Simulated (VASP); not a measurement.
BeSe, 2 atoms in the cell. Symmetry: R3m, No. 160, trigonal system. Conventional cell: a = 3.611 Å, b = 3.611 Å, c = 8.713 Å, α = 90.00°, β = 90.00°, γ = 120.00°. Be (site symmetry 3m) has 4 Se at 2.19 to 2.20 Å within 2.9 Å. Se (site symmetry 3m) has 4 Be at 2.19 to 2.20 Å within 2.9 Å.  This cell differs from its parent crystal: strain trig of -0.005, then relaxed in part.

| Item | Value |
| --- | --- |
| Program | VASP 6.6.1 |
| Task | single point |
| Functional | LDA |
| Potentials or basis | VASP PAW LDA potentials, release 64 (Be, Se) |
| Cutoff | 600 eV |
| k mesh | 8 × 8 × 8 |
| Occupations | gaussian, width 0.01 eV |
| Spin | no spin polarisation |
| Dipole correction | no |
| Further INCAR settings | ALGO = Normal; EDIFF = 1e-06; NBANDS = 11 |

Potentials or basis: VASP PAW LDA potentials, release 64 (Be, Se).

Command:

```bash
$ cat potpaw_LDA.64/Be/POTCAR potpaw_LDA.64/Se/POTCAR > POTCAR
$ mpirun -np 1 vasp_std > vasp.out
```

Hardware: 1 thread of Intel(R) Xeon(R) Platinum 8488C (Sapphire Rapids), with other jobs on the host.

Q: How long does it take, and how much memory?

A: Wall time 14 s on 1 thread of Intel(R) Xeon(R) Platinum 8488C (Sapphire Rapids), on a shared host, peak memory 0.16 GiB. Counts: scf iterations 10, k points 65.
